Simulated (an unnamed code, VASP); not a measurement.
# GaP (F-43m): VASP beside the unnamed code

Wanted: the spread between two codes on one cell, functional and k mesh. The cell is taken from a series of runs on this material, whose earlier steps may have relaxed, scaled, displaced or heated it; both programs get it as it stands.

Method: plane waves, with VASP 6.6.1 beside it; HSE06 form with 20 % exact exchange, in the unnamed code.

**1. Set-up**

The structure is cubic, space group F-43m (No. 216). The conventional cell has a = 5.439 Å, b = 5.439 Å, c = 5.439 Å, α = 90.00°, β = 90.00°, γ = 90.00°. Ga has 4 P at 2.36 Å nearest. Nearest to P lie 4 Ga at 2.36 Å. Farther neighbours are not listed.

**2. The unnamed code: single point, HSE06 form with 20 % exact exchange**

The unnamed code runs on its PAW soft_1 files.

A single point takes one fixed geometry, so differences don't come from the geometry; what else differs is listed under the comparison.

input.yaml

```yaml
crystal:
  lattice:
    - [0.0, 2.7194432615, 2.7194432615]
    - [2.7194432615, 0.0, 2.7194432615]
    - [2.7194432615, 2.7194432615, 0.0]
  atoms:
    - { symbol: Ga, position: [0.0, 0.0, 0.0] }
    - { symbol: P, position: [0.75, 0.75, 0.75] }
basis:
  ecutwfc: 420.0
  ecutrho_ratio: 4
  xc_grid: 2
  precision: f64
hamiltonian:
  xc: { preset: hse06, exx: 0.2 }
  pseudopotentials:
    kind: paw
    paw: { folder: soft_1, P: "soft_1/P.paw", Ga: "soft_1/Ga.paw" }
kpoints:
  mp_grid: { grid: [6, 6, 6] }
scf:
  occupations: { method: fixed }
output:
  eigenvalues: true
checkpoint:
  write: "../edges.a20.run"
  compress: false
  write_wavefunctions: true
  write_every: 100000
```

The run is started by

```
$ dft run input.yaml --threads 32 --pin off --max-ram 84787MiB --backend cuda --events-out ev --progress --plain --runs-dir out --max-vram 78GiB
```

Numbers of over 12 decimals in the logs are rounded to 6 here.

Output:

```text
Engine: dft, aarch64-unknown-linux-gnu
Pseudopotentials: kind: paw
Pseudopotential: Ga, paw, valence charge 13, recommended cutoff 420 eV (normal), soft_1/Ga.paw
Pseudopotential: P, paw, valence charge 5, recommended cutoff 420 eV (normal), soft_1/P.paw
Functional definition: unnamed
  parameter a_1 = 0.2
  parameter omega_1 = 0.207870/angstrom
  exchange = pbe_x + (-a_1)*pbe_x_sr(omega_1) + a_1*exact_x_sr(omega_1)
  correlation = pbe_c
davidson cushion auto → on  (no smearing: the cushion is to keep the highest requested band from converging to the state above it; pin scf.eigensolver.cushion to override)
device memory: the entry about to start is reckoned to put 0.4 GiB on a device that reports 183.5 GiB free (of which the cap on the GPU budget leaves the run 78.0 GiB)
GPU FFT provider: cuFFT
GPU libraries: cuBLAS 13.8.1, cuFFT 12.4.0, cuSOLVER 12.3.2
Crystal: 2 atoms, lattice volume = 40.223 Å³
Basis set: ecut = 420 eV, 749 PW (Γ), exchange–correlation on 54×54×54 points (8 copies of the dense FFT grid, shifted against one another)
Bands: 13, of which v1, the nominal top of the filled ones, is band 9 counted from 1 (8 counted from 0)
Symmetry: 24 space group operations
Space group: F-43m (ITA 216), of the structure as read, at distance tolerance 3.4e-5 Å
k-points: 16 of 216 (time reversal used)
Non-local potential: Ga, projectors of the file, l = 0: 2, l = 1: 2, l = 2: 3, l = 3: 1
Non-local potential: P, projectors of the file, l = 0: 2, l = 1: 2, l = 2: 1
PAW form: soft (Blöchl's): semilocal exchange-correlation on the pseudo side does not see the compensation charge
PAW frozen core: Ga, regenerated for the run's functional, and the local potential with it (the file was generated under x = pbe(κ = 0.804, μ = 0.219515), c = pbe(β = 0.066725))
PAW frozen core: P, regenerated for the run's functional, and the local potential with it (the file was generated under x = pbe(κ = 0.804, μ = 0.219515), c = pbe(β = 0.066725))
PAW one-centre angular grid: Ga, 590 points (default); XC on 64 Gauss nodes
PAW one-centre angular grid: P, 110 points (default); XC on 64 Gauss nodes
Initial density: superposition of atomic densities (chi_scale 0.1, normalization cell, long waves kept (reshape's long-wave potential 0.00 eV rms))
Initial wavefunctions: pseudopotential atomic-orbital guess
GPU buffer pool allocated for 19683 grid points (all kernels)
GPU transforms: local potential and band sums: pruned to the plane-wave sphere, on 25×25×25
Functional: x = pbe(κ = 0.804, μ = 0.219515), c = pbe(β = 0.066725), warm-up for x = pbe(κ = 0.804, μ = 0.219515) + 0.2 (exact − pbe) at short range (hse, ω = 0.207870 Å⁻¹), c = pbe(β = 0.066725)
SCF iter   1: F=—  HF=-4539.661801 eV  |Δ(HF+E_count)|=         —  Δρ=4.58e-2  dr2=7.03e-1  Hψ=706
preconditioner: auto → none  [insulator: Δε(μ)=1.948 eV  Ē_g=15.378 eV  n_scr=14 (ndim 8)  ℏωp=24.8 eV  f_vac=0.000]
SCF iter   2: F=—  HF=-4539.540232 eV  |Δ(HF+E_count)|=   1.22e-1  Δρ=2.28e-2  dr2=1.12e-1  Hψ=569
SCF iter   3: F=—  HF=-4539.538449 eV  |Δ(HF+E_count)|=   1.78e-3  Δρ=5.97e-3  dr2=1.34e-2  Hψ=583
iter 4 solved again at ethr=4.82e-6 eV; its pass at ethr=7.47e-5 eV (dr2=8.68e-4 eV) is discarded
SCF iter   4: F=—  HF=-4539.533562 eV  |Δ(HF+E_count)|=   4.89e-3  Δρ=2.44e-3  dr2=8.49e-4  Hψ=1198
SCF iter   5: F=-4539.533366 eV  HF=-4539.533358 eV  |Δ(HF+E_count)|=   2.04e-4  Δρ=4.86e-4  dr2=4.44e-5  Hψ=561
SCF 1 stopped early in 5 iterations: F = -4539.533366 eV  dr2 = 4.44e-5
  greatest PAW one-centre occupation: 0.994 electrons in one spin orbital (limit 2), on the Ga atom at site 0 (counted from 0), in its partial waves of l = 2
device memory: the entry about to start is reckoned to put 1.1 GiB on a device that reports 183.5 GiB free (of which the cap on the GPU budget leaves the run 78.0 GiB)
GPU FFT provider: cuFFT
GPU libraries: cuBLAS 13.8.1, cuFFT 12.4.0, cuSOLVER 12.3.2
Initial density: handed on by an earlier stage of this run
Initial wavefunctions: those handed on with the density
GPU buffer pool allocated for 19683 grid points (all kernels)
GPU transforms: local potential and band sums: pruned to the plane-wave sphere, on 25×25×25
Functional: x = pbe(κ = 0.804, μ = 0.219515) + 0.2 (exact − pbe) at short range (hse, ω = 0.207870 Å⁻¹), c = pbe(β = 0.066725)
Exchange kernel: α = 0.2000, screened, ω = 0.2079 Å⁻¹, Wigner–Seitz truncation, v(0) = 1046.4127 eV·Å³, q-mesh 6×6×6, nearest image of the exchange supercell L = 23.08 Å, pair-density grid 15×15×15, without the augmentation charges, whose exchange is taken in its separable form by FFT convolution over the k-point mesh (sized by the pseudopotential files, 24×24×24 at the most), smooth part of the exact exchange by den
Frozen-core exchange: fock
SCF iter   1: F=—  HF=-4540.381747 eV  |Δ(HF+E_count)|=         —  Δρ=1.22e-2  dr2=2.39e-2  Hψ=1165
preconditioner: auto → none  [insulator: Δε(μ)=2.126 eV  Ē_g=17.770 eV  n_scr=14 (ndim 8)  ℏωp=24.8 eV  f_vac=0.007]
SCF iter   2: F=—  HF=-4540.372128 eV  |Δ(HF+E_count)|=   9.62e-3  Δρ=1.83e-3  dr2=1.61e-3  Hψ=891
SCF iter   3: F=—  HF=-4540.375650 eV  |Δ(HF+E_count)|=   3.52e-3  Δρ=1.97e-3  dr2=6.64e-4  Hψ=772
SCF iter   4: F=—  HF=-4540.375559 eV  |Δ(HF+E_count)|=   9.09e-5  Δρ=6.70e-4  dr2=1.02e-4  Hψ=480
SCF iter   5: F=-4540.375557 eV  HF=-4540.375557 eV  |Δ(HF+E_count)|=   1.54e-6  Δρ=2.71e-5  dr2=3.88e-6  Hψ=484
SCF 2 stopped early in 5 iterations: F = -4540.375557 eV  dr2 = 3.88e-6
hybrid outer 1: dexx = +4.010e-3 eV, tail = 1.91e-5 eV
GPU FFT provider: cuFFT
GPU libraries: cuBLAS 13.8.1, cuFFT 12.4.0, cuSOLVER 12.3.2
GPU buffer pool allocated for 19683 grid points (all kernels)
GPU transforms: local potential and band sums: pruned to the plane-wave sphere, on 25×25×25
Exchange kernel: α = 0.2000, screened, ω = 0.2079 Å⁻¹, Wigner–Seitz truncation, v(0) = 1046.4127 eV·Å³, q-mesh 6×6×6, nearest image of the exchange supercell L = 23.08 Å, pair-density grid 15×15×15, without the augmentation charges, whose exchange is taken in its separable form by FFT convolution over the k-point mesh (sized by the pseudopotential files, 24×24×24 at the most), smooth part of the exact exchange by den
Frozen-core exchange: fock
SCF iter   1: F=—  HF=-4540.375533 eV  |Δ(HF+E_count)|=         —  Δρ=9.52e-5  dr2=2.34e-6  Hψ=509
preconditioner: auto → none  [insulator: Δε(μ)=2.144 eV  Ē_g=17.612 eV  n_scr=14 (ndim 8)  ℏωp=24.8 eV  f_vac=0.009]
iter 2 solved again at ethr=3.31e-10 eV; its pass at ethr=1.28e-8 eV (dr2=5.95e-8 eV) is discarded
SCF iter   2: F=—  HF=-4540.375532 eV  |Δ(HF+E_count)|=   9.63e-7  Δρ=1.63e-5  dr2=1.00e-7  Hψ=1261
SCF iter   3: F=-4540.375532 eV  HF=-4540.375532 eV  |Δ(HF+E_count)|=   3.55e-8  Δρ=3.09e-6  dr2=6.92e-8  Hψ=642
SCF 3 converged in 3 iterations: F = -4540.375532 eV  dr2 = 6.92e-8
hybrid outer 2: dexx = +6.794e-7 eV, tail = 2.03e-7 eV, Δε = 2.05e-3 eV (about 2.40e-4 eV left of the loop's levels)
hybrid SCF converged: 2 outer / 8 inner (+5 warm-up), last move |dexx| = 6.79e-7 eV, tail = 2.03e-7 eV
Stability not checked: this state was not tested for a lower state beside it, because the functional holds exact exchange (a hybrid, or Hartree-Fock), whose exchange loop this test does not read (fock_operator; see scf.lower_state_search)
Free energy (F): -4540.375533 eV
Frozen-core exchange: fock
Harris-Foulkes:  -4540.375533 eV  (|F-HF|=1.97e-8)
Internal energy: -4540.375533 eV  (E = F + TS)
E sigma→0 (E₀):  -4540.375533 eV
Fermi energy:    6.809153 eV
--- Per-component energies (eV) ---
  E_band       = -87.053959
  E_kinetic    = 180.344255
  E_local      = -1673.872128  (includes V_loc(G=0)·N_el)
  E_nonlocal   = -59.844892
  E_hartree    = 1017.936965
  E_xc         = -115.341224
  E_vxc        = -99.101425  (∫ρ·V_xc dr)
  E_exx        = -44.996928  (= α·E_x^exact, valence–valence)
  E_paw        = -2529.187684  (= ΣΔE_a)
  E_vpaw       = -380.459862  (= ΣTr[D̂ρ^β])
  E_aug_tail   = -0.000227  (compensation charges beyond the density's cutoff)
  E_ewald      = -1315.447792
  E_core_change = 0.034122  (= ΣΔE_core)
  E_smearing   = -0.000000  (= −TS)
  E_closure    = 0.000000  (closes the sum)
  Σ components = -4540.375533   (vs F -4540.375533, Δ=9.09e-13)
--- Band table (eV; the first three rows and the last of 16) ---
  k-point 0: bands = [... 5 lower, -6.7675, 6.8092, 6.8092, 6.8092, 9.4625, 11.3956, 11.3956, 11.3956]
  k-point 1: bands = [... 5 lower, -6.3884, 4.3151, 6.4162, 6.4162, 9.9810, 11.9796, 11.9796, 12.6221]
  k-point 2: bands = [... 5 lower, -5.3717, 1.2160, 5.8360, 5.8360, 9.4088, 12.3564, 12.3564, 15.3175]
  k-point 15: bands = [... 5 lower, -3.5078, -0.2660, 3.1617, 3.3026, 10.8796, 11.1799, 15.2784, 15.2947]
```

The job ended after 2.5 s (1 × NVIDIA GB200 (shared by up to 2 runs) with 32 threads of Arm Neoverse V2, shared host; peak memory 1.1 GiB).

In the SCF lines HF is the Harris–Foulkes energy and dr2 the Hartree energy of the density residual, in eV; the loop may stop once dr2 is under the threshold and the program's other checks hold. Hψ counts applications of the Hamiltonian.

**3. VASP: single point, HSE06 form with 20 % exact exchange**

The same cell, functional and mesh now go to VASP, with its own data sets.

Lines of VASP's logs that name or quote its potential files are left out.

The run reads the wave functions of an earlier VASP run, which isn't shown here.

INCAR

```
SYSTEM = GaP
PREC = Accurate
ENCUT = 400
EDIFF = 1E-06
NELM = 100
ISMEAR = 0
SIGMA = 0.01
LREAL = .FALSE.
ALGO = Normal
LHFCALC = .TRUE.
AEXX = 0.2
GGA = PE
HFSCREEN = 0.208
LASPH = .TRUE.
NBANDS = 15
PRECFOCK = Fast
LORBIT = 11
LWAVE = .FALSE.
LCHARG = .FALSE.
KPAR = 8
ISIF = 2
```

POSCAR

```
GaP
1.0
    0.0000000000      2.7194432615      2.7194432615
    2.7194432615      0.0000000000      2.7194432615
    2.7194432615      2.7194432615      0.0000000000
Ga P
1 1
Direct
    0.0000000000      0.0000000000      0.0000000000
    0.7500000000      0.7500000000      0.7500000000
```

KPOINTS

```
Automatic mesh
0
Gamma
6 6 6
0 0 0
```

The projector-augmented-wave data sets are Ga_d and P (PBE family, release 64).

The run is started by

```
$ mpirun -np 8 vasp_std
```

Output:

```text
[banner, memory and clock lines left out]
running    8 mpi-ranks, on    1 nodes
 distrk:  each k-point on    1 cores,    8 groups
 distr:  one band on    1 cores,    1 groups

 POSCAR found type information on POSCAR GaP
 POSCAR found :  2 types and       2 ions
|                                                                             |
|           W    W    AA    RRRRR   N    N  II  N    N   GGGG   !!!           |
|           W    W   A  A   R    R  NN   N  II  NN   N  G    G  !!!           |
|           W    W  A    A  R    R  N N  N  II  N N  N  G       !!!           |
|           W WW W  AAAAAA  RRRRR   N  N N  II  N  N N  G  GGG   !            |
|           WW  WW  A    A  R   R   N   NN  II  N   NN  G    G                |
|           W    W  A    A  R    R  N    N  II  N    N   GGGG   !!!           |
|                                                                             |
|     For optimal performance we recommend to set                             |
|       NCORE = 2 up to number-of-cores-per-socket                            |
|     NCORE specifies how many cores store one orbital (NPAR=cpu/NCORE).      |
|     This setting can greatly improve the performance of VASP for DFT.       |
|     The default, NCORE=1 might be grossly inefficient on modern             |
|     multi-core architectures or massively parallel machines. Do your        |
|     Unfortunately you need to use the default for GW and RPA                |
|     calculations (for HF NCORE is supported but not extensively tested      |
|     yet).                                                                   |
|                                                                             |

 LDA part: xc-table for (Slater+PW92), standard interpolation
 found WAVECAR, reading the header
 POSCAR, INCAR and KPOINTS ok, starting setup
 FFT: planning ... GRIDC
 FFT: planning ... GRID_SOFT
 FFT: planning ... GRID
 reading WAVECAR
 the WAVECAR file was read successfully
 initial charge from wavefunction
 entering main loop
       N       E                     dE             d eps       ncg     rms          rms(c)
DAV:   1    -0.104334955945E+02   -0.10433E+02   -0.33908E-01   655   0.134E+01    0.998E-01
DAV:   2    -0.104288876590E+02    0.46079E-02   -0.37027E-02   733   0.333E+00    0.827E-01
DAV:   3    -0.104280293613E+02    0.85830E-03   -0.36244E-03   634   0.109E+00    0.479E-01
DAV:   4    -0.104278852913E+02    0.14407E-03   -0.57503E-04   652   0.237E-01    0.258E-01
DAV:   5    -0.104278381799E+02    0.47111E-04   -0.53604E-05   613   0.607E-02    0.147E-01
DAV:   6    -0.104278236045E+02    0.14575E-04   -0.94380E-06   578   0.272E-02    0.831E-02
DAV:   7    -0.104278182876E+02    0.53169E-05   -0.14506E-06   415   0.118E-02    0.479E-02
DAV:   8    -0.104278161019E+02    0.21857E-05   -0.62011E-07   268   0.726E-03    0.260E-02
DAV:   9    -0.104278152688E+02    0.83305E-06   -0.30392E-07   261   0.464E-03
   1 F= -.10427815E+02 E0= -.10427815E+02  d E =-.446146E-13
```

From OUTCAR (step 3):

```text
ion  position               nearest neighbor table
   1  0.000  0.000  0.000-   2 2.36   2 2.36   2 2.36   2 2.36
   2  0.750  0.750  0.750-   1 2.36   1 2.36   1 2.36   1 2.36

  LATTYP: Found a face centered cubic cell.
 ALAT       =     5.4388865230

 Subroutine GETGRP returns: Found 24 space group operations
 (whereof 24 operations were pure point group operations)

The static configuration has the point symmetry T_d .

 Found     16 irreducible k-points:

   k-points           NKPTS =     16   k-points in BZ     NKDIM =    216   number of bands    NBANDS=     15

   dimension x,y,z NGX =    28 NGY =   28 NGZ =   28
   dimension x,y,z NGXF=    56 NGYF=   56 NGZF=   56

   ENCUT  =  400.0 eV  29.40 Ry    5.42 a.u.   6.27  6.27  6.27*2*pi/ulx,y,z

   NELECT =      18.0000    total number of electrons

 k-points in reciprocal lattice and weights: Automatic mesh
   0.00000000  0.00000000  0.00000000       0.005
   0.16666667  0.00000000  0.00000000       0.037
   0.33333333  0.00000000  0.00000000       0.037
   0.50000000  0.00000000  0.00000000       0.019
   0.16666667  0.16666667  0.00000000       0.028
   0.33333333  0.16666667  0.00000000       0.111
   0.50000000  0.16666667  0.00000000       0.111
  -0.33333333  0.16666667  0.00000000       0.111
  -0.16666667  0.16666667  0.00000000       0.056
[...]
-0.33333333  0.33333333  0.16666667       0.111
  -0.33333333  0.50000000  0.16666667       0.056

  exchange ACFDT corr.  =         0.00000000  see jH, gK, PRB 81, 115126

 average (electrostatic) potential at core
       1 -59.7061       2 -80.5142

 E-fermi :   4.4192

 k-point     1 :       0.0000    0.0000    0.0000
  band No.  band energies     occupation
    ...
      5     -12.0839      2.00000
      6      -9.2050      2.00000
      7       4.3731      2.00000
      8       4.3731      2.00000
      9       4.3731      2.00000
     10       7.0230      0.00000
     11       8.9615      0.00000
     12       8.9615      0.00000
     13       8.9615      0.00000
     14      14.0453      0.00000
    ...

 k-point     2 :       0.1667    0.0000    0.0000
  band No.  band energies     occupation
    ...
      5     -12.0838      2.00000
      6      -8.8258      2.00000
      7       1.8784      2.00000
      8       3.9804      2.00000
      9       3.9804      2.00000
     10       7.5427      0.00000
     11       9.5467      0.00000
     12       9.5467      0.00000
     13      10.1892      0.00000
     14      14.1701      0.00000
    ...

 k-point     3 :       0.3333    0.0000    0.0000
  band No.  band energies     occupation
    ...
      5     -12.0814      2.00000
      6      -7.8092      2.00000
      7      -1.2200      2.00000
      8       3.4006      2.00000
      9       3.4006      2.00000
     10       6.9700      0.00000
     11       9.9251      0.00000
     12       9.9252      0.00000
     13      12.8876      0.00000
     14      14.9210      0.00000
    ...

  Total        0.3273288      0.3273288      0.3273288      0.0000000     -0.0000000     -0.0000000
  in kB       13.0384135     13.0384135     13.0384135      0.0000000     -0.0000000     -0.0000000
  external PRESSURE =      13.0384135 kB  Pullay stress =       0.0000000 kB

  energy-cutoff  :      400.00
  volume of cell :       40.22
      direct lattice vectors                 reciprocal lattice vectors
     0.000000000  2.719443261  2.719443261    -0.183861163  0.183861163  0.183861163
     2.719443261  0.000000000  2.719443261     0.183861163 -0.183861163  0.183861163
     2.719443261  2.719443261  0.000000000     0.183861163  0.183861163 -0.183861163

 POSITION                                       TOTAL-FORCE (eV/Angst)
 -----------------------------------------------------------------------------------
      0.00000      0.00000      0.00000        -0.000000     -0.000000     -0.000000
      4.07916      4.07916      4.07916         0.000000      0.000000      0.000000
 -----------------------------------------------------------------------------------
    total drift:                                0.000044      0.000043      0.000021

  FREE ENERGIE OF THE ION-ELECTRON SYSTEM (eV)
  ---------------------------------------------------
  free  energy   TOTEN  =       -10.4278152688 eV

  energy  without entropy=      -10.4278152688  energy(sigma->0) =      -10.42781527

 total charge
# of ion       s       p       d       tot
------------------------------------------
    1        0.832   0.858  10.027  11.717
    2        1.014   1.549   0.000   2.563
--------------------------------------------------
tot          1.846   2.407  10.027  14.280

[... 3 further parts left out ...]
```

The run ends at a pressure of 1.30 GPa.

**4. Differences**

Known differences besides the potentials themselves: exact exchange at q = 0 is treated differently, which shows on coarse meshes; VASP keeps PBE cores, the unnamed code makes them for the functional; fixed occupations in the unnamed code, narrow Gaussian smearing in VASP; the cutoff is 420 eV in the unnamed code and 400 eV in VASP; VASP takes a coarser grid for exact exchange (PRECFOCK = Fast). Total energies have different zeros and are not compared.

Compared:

```csv
quantity,unnamed code,VASP,difference
gap on the k mesh (eV),2.144,2.146,-0.002
```

A gap on the mesh is an upper bound, since the band edges may lie between its points.

**5. Summary of results**

| Item | Value |
| --- | --- |
| difference in gap on the k mesh (single point, HSE06 form with 20 % exact exchange) | -0.0022 eV |

The difference in gap on the k mesh is -0.0022 eV (single point, HSE06 form with 20 % exact exchange), within the 0.08 eV picked in this series as the mark of a large difference. Such differences can come from data sets, numerical settings and the points named under the comparisons, not from the functional's error against experiment.

[Lines on the potential files, build, host, timing and source positions are cut from VASP's logs without a mark.]

[Logs are printed without paths, hosts, clocks, repeated set-up lines and the standing remarks that a program may print on its own settings, such as how far it seeks lower states.]

[Hosts, paths, dates, database ids (printed as entryN), source tags and the programs' standing remarks are cut or masked in the printed files.]

[VASP runs that did not converge can be left out without a line of their own.]
